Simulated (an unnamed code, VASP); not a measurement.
# Cross-check of BeTe between VASP and the unnamed code, part 2 of 2

Aim: how closely do two programs agree when they are given the same cell, functional and k mesh?

VASP 6.6.1 and the unnamed code.

So far: The starting structure; the unnamed code: band structure, r2SCAN-EpsX.

The database entry behind the starting cell differs from later determinations by our own check (an axis about 1.5 % short against later determinations), so it need not match the best structure at ambient conditions.

**3. VASP: band structure, r2SCAN-EpsX**

Level of this step: r2SCAN-EpsX, exact-exchange share 1/7.661; plane waves and PAW (Te, Be) (VASP).

The same cell, functional, mesh and smearing now go to VASP, with its own data sets and cutoff.

Lines of VASP's logs that name or quote its potential files are left out.

INCAR

```
SYSTEM = BeTe
PREC = Accurate
ENCUT = 350
EDIFF = 1E-06
NELM = 100
ISMEAR = 0
SIGMA = 0.03
LREAL = .FALSE.
ALGO = Normal
LHFCALC = .TRUE.
AEXX = 0.131
METAGGA = R2SCAN
LASPH = .TRUE.
NBANDS = 10
PRECFOCK = Fast
HFRCUT = -1
LORBIT = 11
LWAVE = .FALSE.
LCHARG = .FALSE.
KPAR = 4
```

POSCAR

```
BeTe
1.0
    0.0000000000      2.7700000000      2.7700000000
    2.7700000000      0.0000000000      2.7700000000
    2.7700000000      2.7700000000      0.0000000000
Te Be
1 1
Direct
    0.7500000000      0.7500000000      0.7500000000
    0.0000000000      0.0000000000      0.0000000000
```

KPOINTS

```
Automatic mesh
0
Gamma
5 5 5
0 0 0
```

KPOINTS_OPT

```
Line mode
10
Line-mode
Reciprocal
  0.00000000   0.00000000   0.00000000 GAMMA
  0.50000000   0.00000000   0.50000000 X

  0.50000000   0.00000000   0.50000000 X
  0.50000000   0.25000000   0.75000000 W

  0.50000000   0.25000000   0.75000000 W
  0.37500000   0.37500000   0.75000000 K

  0.37500000   0.37500000   0.75000000 K
  0.00000000   0.00000000   0.00000000 GAMMA

  0.00000000   0.00000000   0.00000000 GAMMA
  0.50000000   0.50000000   0.50000000 L

  0.50000000   0.50000000   0.50000000 L
  0.62500000   0.25000000   0.62500000 U

  0.62500000   0.25000000   0.62500000 U
  0.50000000   0.25000000   0.75000000 W

  0.50000000   0.25000000   0.75000000 W
  0.50000000   0.50000000   0.50000000 L

  0.50000000   0.50000000   0.50000000 L
  0.37500000   0.37500000   0.75000000 K

  0.62500000   0.25000000   0.62500000 U
  0.50000000   0.00000000   0.50000000 X
```

PAW data sets: Te and Be (PBE family, release 64).

The run is started by

```sh
> mpirun -np 4 vasp_std
```

Numbers of over 12 decimals in the logs are rounded to 6 here.

What it wrote:

```text
[banner, memory and clock lines left out]
running    4 mpi-ranks, on    1 nodes
 distrk:  each k-point on    1 cores,    4 groups
 distr:  one band on    1 cores,    1 groups

 POSCAR found type information on POSCAR TeBe
 POSCAR found :  2 types and       2 ions
|                                                                             |
|               ----> ADVICE to this user running VASP <----                  |
|                                                                             |
|     You enforced a specific xc type in the INCAR file but a different       |
|     [... a line on the potential file left out ...]
|     I HOPE YOU KNOW WHAT YOU ARE DOING!                                     |
|                                                                             |

 LDA part: xc-table for (None), standard interpolation
 found WAVECAR, reading the header
 POSCAR, INCAR and KPOINTS ok, starting setup
 FFT: planning ... GRIDC
 FFT: planning ... GRID_SOFT
 FFT: planning ... GRID
 HFRCUT set to (new)   10.825058
 reading WAVECAR
 the WAVECAR file was read successfully
 initial charge from wavefunction
 entering main loop
       N       E                     dE             d eps       ncg     rms          rms(c)
DAV:   1    -0.285119415675E+02   -0.28512E+02   -0.89094E-01   206   0.666E+00    0.580E+00
DAV:   2    -0.285172291878E+02   -0.52876E-02   -0.15766E-02   230   0.977E-01    0.389E+00
DAV:   3    -0.285174777790E+02   -0.24859E-03   -0.70564E-04   236   0.196E-01    0.244E+00
DAV:   4    -0.285175894687E+02   -0.11169E-03   -0.16693E-04   252   0.931E-02    0.150E+00
DAV:   5    -0.285176328648E+02   -0.43396E-04   -0.38796E-05   268   0.497E-02    0.919E-01
DAV:   6    -0.285176488327E+02   -0.15968E-04   -0.11180E-05   252   0.292E-02    0.557E-01
DAV:   7    -0.285176551116E+02   -0.62789E-05   -0.39641E-06   266   0.179E-02    0.337E-01
DAV:   8    -0.285176576975E+02   -0.25859E-05   -0.15166E-06   244   0.113E-02    0.203E-01
DAV:   9    -0.285176587937E+02   -0.10962E-05   -0.61781E-07   208   0.722E-03    0.123E-01
DAV:  10    -0.285176592547E+02   -0.46092E-06   -0.24075E-07   120   0.467E-03
   1 F= -.28517659E+02 E0= -.28517659E+02  d E =-.143438E-16
 Start KPOINTS_OPT (optional k-point list driver)
k-point batch [1-10\100]
       N       E                     dE             ncg
DAV:   1     0.277541220830E+03   -0.10760E+04      200
DAV:   2     0.365284706779E+02   -0.24101E+03      300
DAV:   3     0.253018361261E+02   -0.11227E+02      278
DAV:   4     0.252264050840E+02   -0.75431E-01      272
DAV:   5     0.252258656981E+02   -0.53939E-03      272
DAV:   6     0.252258592409E+02   -0.64572E-05      274
DAV:   7     0.252258590461E+02   -0.19479E-06      250
[...]
k-point batch [91-100\100]
       N       E                     dE             ncg
DAV:   1     0.153426524313E+03   -0.23548E+04      200
DAV:   2    -0.571785569978E+02   -0.21061E+03      268
DAV:   3    -0.659423155911E+02   -0.87638E+01      338
DAV:   4    -0.660027343259E+02   -0.60419E-01      250
DAV:   5    -0.660031065488E+02   -0.37222E-03      294
DAV:   6    -0.660031124077E+02   -0.58589E-05      302
DAV:   7    -0.660031124583E+02   -0.50597E-07      290
```

OUTCAR, selected parts (step 3):

```text
ion  position               nearest neighbor table
   1  0.750  0.750  0.750-   2 2.40   2 2.40   2 2.40   2 2.40
   2  0.000  0.000  0.000-   1 2.40   1 2.40   1 2.40   1 2.40

  LATTYP: Found a face centered cubic cell.
 ALAT       =     5.5400000000

 Subroutine GETGRP returns: Found 24 space group operations
 (whereof 24 operations were pure point group operations)

The static configuration has the point symmetry T_d .

 Found     10 irreducible k-points:

   k-points           NKPTS =     10   k-points in BZ     NKDIM =    125   number of bands    NBANDS=     10

   dimension x,y,z NGX =    24 NGY =   24 NGZ =   24
   dimension x,y,z NGXF=    48 NGYF=   48 NGZF=   48

   ENCUT  =  350.0 eV  25.72 Ry    5.07 a.u.   5.98  5.98  5.98*2*pi/ulx,y,z

   NELECT =       8.0000    total number of electrons

 k-points in reciprocal lattice and weights: Automatic mesh
   0.00000000  0.00000000  0.00000000       0.008
   0.20000000  0.00000000  0.00000000       0.064
   0.40000000  0.00000000  0.00000000       0.064
   0.20000000  0.20000000  0.00000000       0.048
   0.40000000  0.20000000  0.00000000       0.192
  -0.40000000  0.20000000  0.00000000       0.192
  -0.20000000  0.20000000  0.00000000       0.096
   0.40000000  0.40000000  0.00000000       0.048
  -0.40000000  0.40000000  0.00000000       0.096
  -0.40000000  0.40000000  0.20000000       0.192

  exchange ACFDT corr.  =         0.00000000  see jH, gK, PRB 81, 115126

 average (electrostatic) potential at core
       1 -90.2141       2 -33.7510

 E-fermi :   5.3008

 k-point     1 :       0.0000    0.0000    0.0000
  band No.  band energies     occupation
      1      -8.5817      2.00000
      2       5.1339      2.00000
      3       5.1339      2.00000
      4       5.1339      2.00000
      5       9.8081      0.00000
      6       9.8081      0.00000
      7       9.8081      0.00000
      8      10.6525      0.00000
      9      15.0448      0.00000
    ...

 k-point     2 :       0.2000    0.0000    0.0000
  band No.  band energies     occupation
      1      -8.1482      2.00000
      2       2.2744      2.00000
      3       4.5588      2.00000
      4       4.5588      2.00000
      5       9.8015      0.00000
      6      10.6029      0.00000
      7      10.6029      0.00000
      8      13.1675      0.00000
      9      15.4745      0.00000
    ...

 k-point     3 :       0.4000    0.0000    0.0000
  band No.  band energies     occupation
      1      -7.1641      2.00000
      2      -0.7829      2.00000
      3       3.9057      2.00000
      4       3.9057      2.00000
      5       9.5197      0.00000
      6      10.8871      0.00000
      7      10.8871      0.00000
      8      14.4364      0.00000
      9      17.1332      0.00000
    ...

  energy-cutoff  :      350.00
  volume of cell :       42.51
      direct lattice vectors                 reciprocal lattice vectors
     0.000000000  2.770000000  2.770000000    -0.180505415  0.180505415  0.180505415
     2.770000000  0.000000000  2.770000000     0.180505415 -0.180505415  0.180505415
     2.770000000  2.770000000  0.000000000     0.180505415  0.180505415 -0.180505415

 POSITION                                       TOTAL-FORCE (eV/Angst)
 -----------------------------------------------------------------------------------
      4.15500      4.15500      4.15500        -0.000000     -0.000000     -0.000000
      0.00000      0.00000      0.00000         0.000000      0.000000      0.000000
 -----------------------------------------------------------------------------------
    total drift:                               -0.000001     -0.000003     -0.000001

  FREE ENERGIE OF THE ION-ELECTRON SYSTEM (eV)
  ---------------------------------------------------
  free  energy   TOTEN  =       -28.5176592547 eV

  energy  without entropy=      -28.5176592547  energy(sigma->0) =      -28.51765925

 total charge
# of ion       s       p       d       tot
------------------------------------------
    1        1.320   2.304   0.037   3.661
    2        0.375   0.595   0.000   0.969
--------------------------------------------------
tot          1.694   2.899   0.037   4.630

[... 3 further parts left out ...]
```

The k-mesh is coarse for unscreened exact exchange, which converges slowly with it.

**4. Side by side**

Known differences besides the PAW data sets themselves: exact exchange at q = 0 is treated differently, which shows on coarse meshes; VASP keeps PBE cores, the unnamed code makes them for the functional; the data sets hold 18 valence electrons in the unnamed code (default PAW (the set named soft_2) files) and 8 in VASP; the cutoff is 500 eV in the unnamed code and 350 eV in VASP; VASP takes a coarser grid for exact exchange (PRECFOCK = Fast). Total energies have different zeros and are not compared.

The two programs side by side:

| quantity | unnamed code | VASP | difference |
| --- | --- | --- | --- |
| gap over the path points (eV) | 2.830 | 2.821 | +0.009 |

Levels at points of the path, from each program's valence-band top (eV; 3 filled, then empty):

| k (reciprocal lattice) | unnamed code | VASP |
| --- | --- | --- |
| 0.000 0.000 0.000 | 0.00 0.00 0.00 4.68 4.68 4.68 | 0.00 0.00 0.00 4.67 4.67 4.67 |
| 0.500 0.000 0.500 | -5.92 -3.08 -3.08 2.83 3.57 11.86 | -5.92 -3.08 -3.08 2.82 3.58 11.82 |
| 0.500 0.222 0.722 | -5.33 -4.25 -3.70 5.99 6.46 7.56 | -5.33 -4.25 -3.70 5.98 6.45 7.54 |
| 0.403 0.347 0.750 | -5.49 -4.49 -2.73 3.86 6.55 9.26 | -5.49 -4.49 -2.73 3.85 6.54 9.23 |
| 0.125 0.125 0.250 | -2.56 -1.47 -0.30 5.20 5.27 5.67 | -2.56 -1.46 -0.30 5.20 5.24 5.67 |
| 0.278 0.278 0.278 | -4.25 -0.89 -0.89 4.56 5.74 5.74 | -4.25 -0.89 -0.89 4.53 5.73 5.73 |
| 0.556 0.389 0.556 | -6.12 -2.79 -1.78 4.60 6.49 6.84 | -6.12 -2.79 -1.78 4.59 6.47 6.83 |
| 0.583 0.250 0.667 | -5.47 -4.46 -2.87 4.11 6.58 8.94 | -5.47 -4.46 -2.88 4.10 6.56 8.92 |
| 0.500 0.306 0.694 | -5.41 -4.30 -3.19 5.86 6.32 7.93 | -5.42 -4.31 -3.19 5.85 6.30 7.90 |
| 0.486 0.486 0.528 | -6.40 -1.44 -1.35 4.49 5.68 5.80 | -6.40 -1.44 -1.35 4.46 5.67 5.79 |

Among the levels compared (up to four filled and three empty ones at each point), filled levels agree within 4 meV and empty ones within 39 meV.

**5. What came out**

```yaml
difference_in_gap_over_the_path_points_band_structure_r2scan_epsx: 0.0088 eV
```

What this shows: The difference in gap over the path points is 0.0088 eV (band structure, r2SCAN-EpsX), within the 0.08 eV picked in this series as the mark of a large difference. How closely two codes agree says nothing of how well the functional describes the real material.

[Lines on the potential files, build, host, timing and source positions are cut from VASP's logs without a mark.]

[Logs are printed without paths, hosts, clocks, repeated set-up lines and the standing remarks that a program may print on its own settings, such as how far it seeks lower states.]

[Hosts, paths, dates, database ids (printed as entryN), source tags and the programs' standing remarks are cut or masked in the printed files.]
